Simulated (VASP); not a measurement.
NbB2: relaxation of cell and atoms with PBEsol

The system is NbB2.

```xyz
3
Lattice="3.0860 0.0000 0.0000 -1.5430 2.6726 0.0000 0.0000 0.0000 3.3060" Properties=species:S:1:pos:R:3 pbc="T T T"
Nb    0.0000    0.0000    0.0000
B     0.0000    1.7817    1.6530
B     1.5430    0.8909    1.6530
```

```json
{"Program": "VASP 6.6.1", "Task": "relaxation of cell and atoms", "Functional": "PBEsol", "Potentials or basis": "VASP PAW PBE potentials, release 64 (Nb_sv, B)", "Cutoff": "520 eV", "k mesh": "21 × 21 × 18", "Occupations": "gaussian, width 0.1 eV", "Spin": "no spin polarisation", "Further INCAR settings": "ALGO = Normal; EDIFF = 1e-07; IBRION = 2; EDIFFG = -0.002; NSW = 80; ISIF = 3"}
```

| Quantity | Value |
| --- | --- |
| Relaxed volume | 9.09 Å³/atom |
| Relaxed cell | a = 3.097 Å, b = 3.097 Å, c = 3.285 Å, α = 90.00°, β = 90.00°, γ = 120.00° |
| Space group after relaxing (to 0.05 Å) | P6/mmm (No. 191) |
| Energy gained by relaxing | 0.6 meV/atom |
| Ionic steps | 5 |
| Pressure after relaxing | 0.0 GPa |
| Band gap on the k mesh | none (metal or under the smearing width) |

Step by step:
| step | energy change (eV) | largest force (eV/Å) | pressure (GPa) | volume (Å³) |
| --- | --- | --- | --- | --- |
| 1 | 0.0000 | 0.0000 | 0.28 | 27.27 |
| 2 | -0.0015 | 0.0000 | -0.54 | 27.33 |
| 3 | -0.0015 | 0.0000 | -0.63 | 27.33 |
| 4 | -0.0015 | 0.0000 | 0.78 | 27.20 |
| 5 | -0.0017 | 0.0000 | 0.00 | 27.28 |

Final structure:
```yaml
crystal:
  lattice:
    - [3.09657, 0.00000, 0.00000]
    - [-1.54829, 2.68171, 0.00000]
    - [0.00000, 0.00000, 3.28453]
  atoms:
    - { symbol: Nb, position: [0.00000, 0.00000, 0.00000] }
    - { symbol: B, position: [0.33333, 0.66667, 0.50000] }
    - { symbol: B, position: [0.66667, 0.33333, 0.50000] }
```

Levels at points of the mesh, in eV from the Fermi level:
| k point | band 6 | band 7 | band 8 | band 9 | band 10 | band 11 | band 12 | band 13 |
| --- | --- | --- | --- | --- | --- | --- | --- | --- |
| (0.00, 0.00, 0.00) | -4.46 | -4.46 | -4.39 | -3.13 | 1.24 | 1.24 | 3.22 | 3.22 |
| (0.00, 0.00, 0.50) | -8.72 | -2.05 | -2.05 | -1.91 | -1.91 | -1.23 | -1.23 | 0.76 |

Run time: 7 min on 1 thread of Intel(R) Xeon(R) Platinum 8259CL CPU @ 2.50GHz (Skylake/Cascade Lake), on a shared host, peak memory 0.3 GiB.

Caveat: the PAW data sets were made with another functional, which shifts forces and pressure a little.
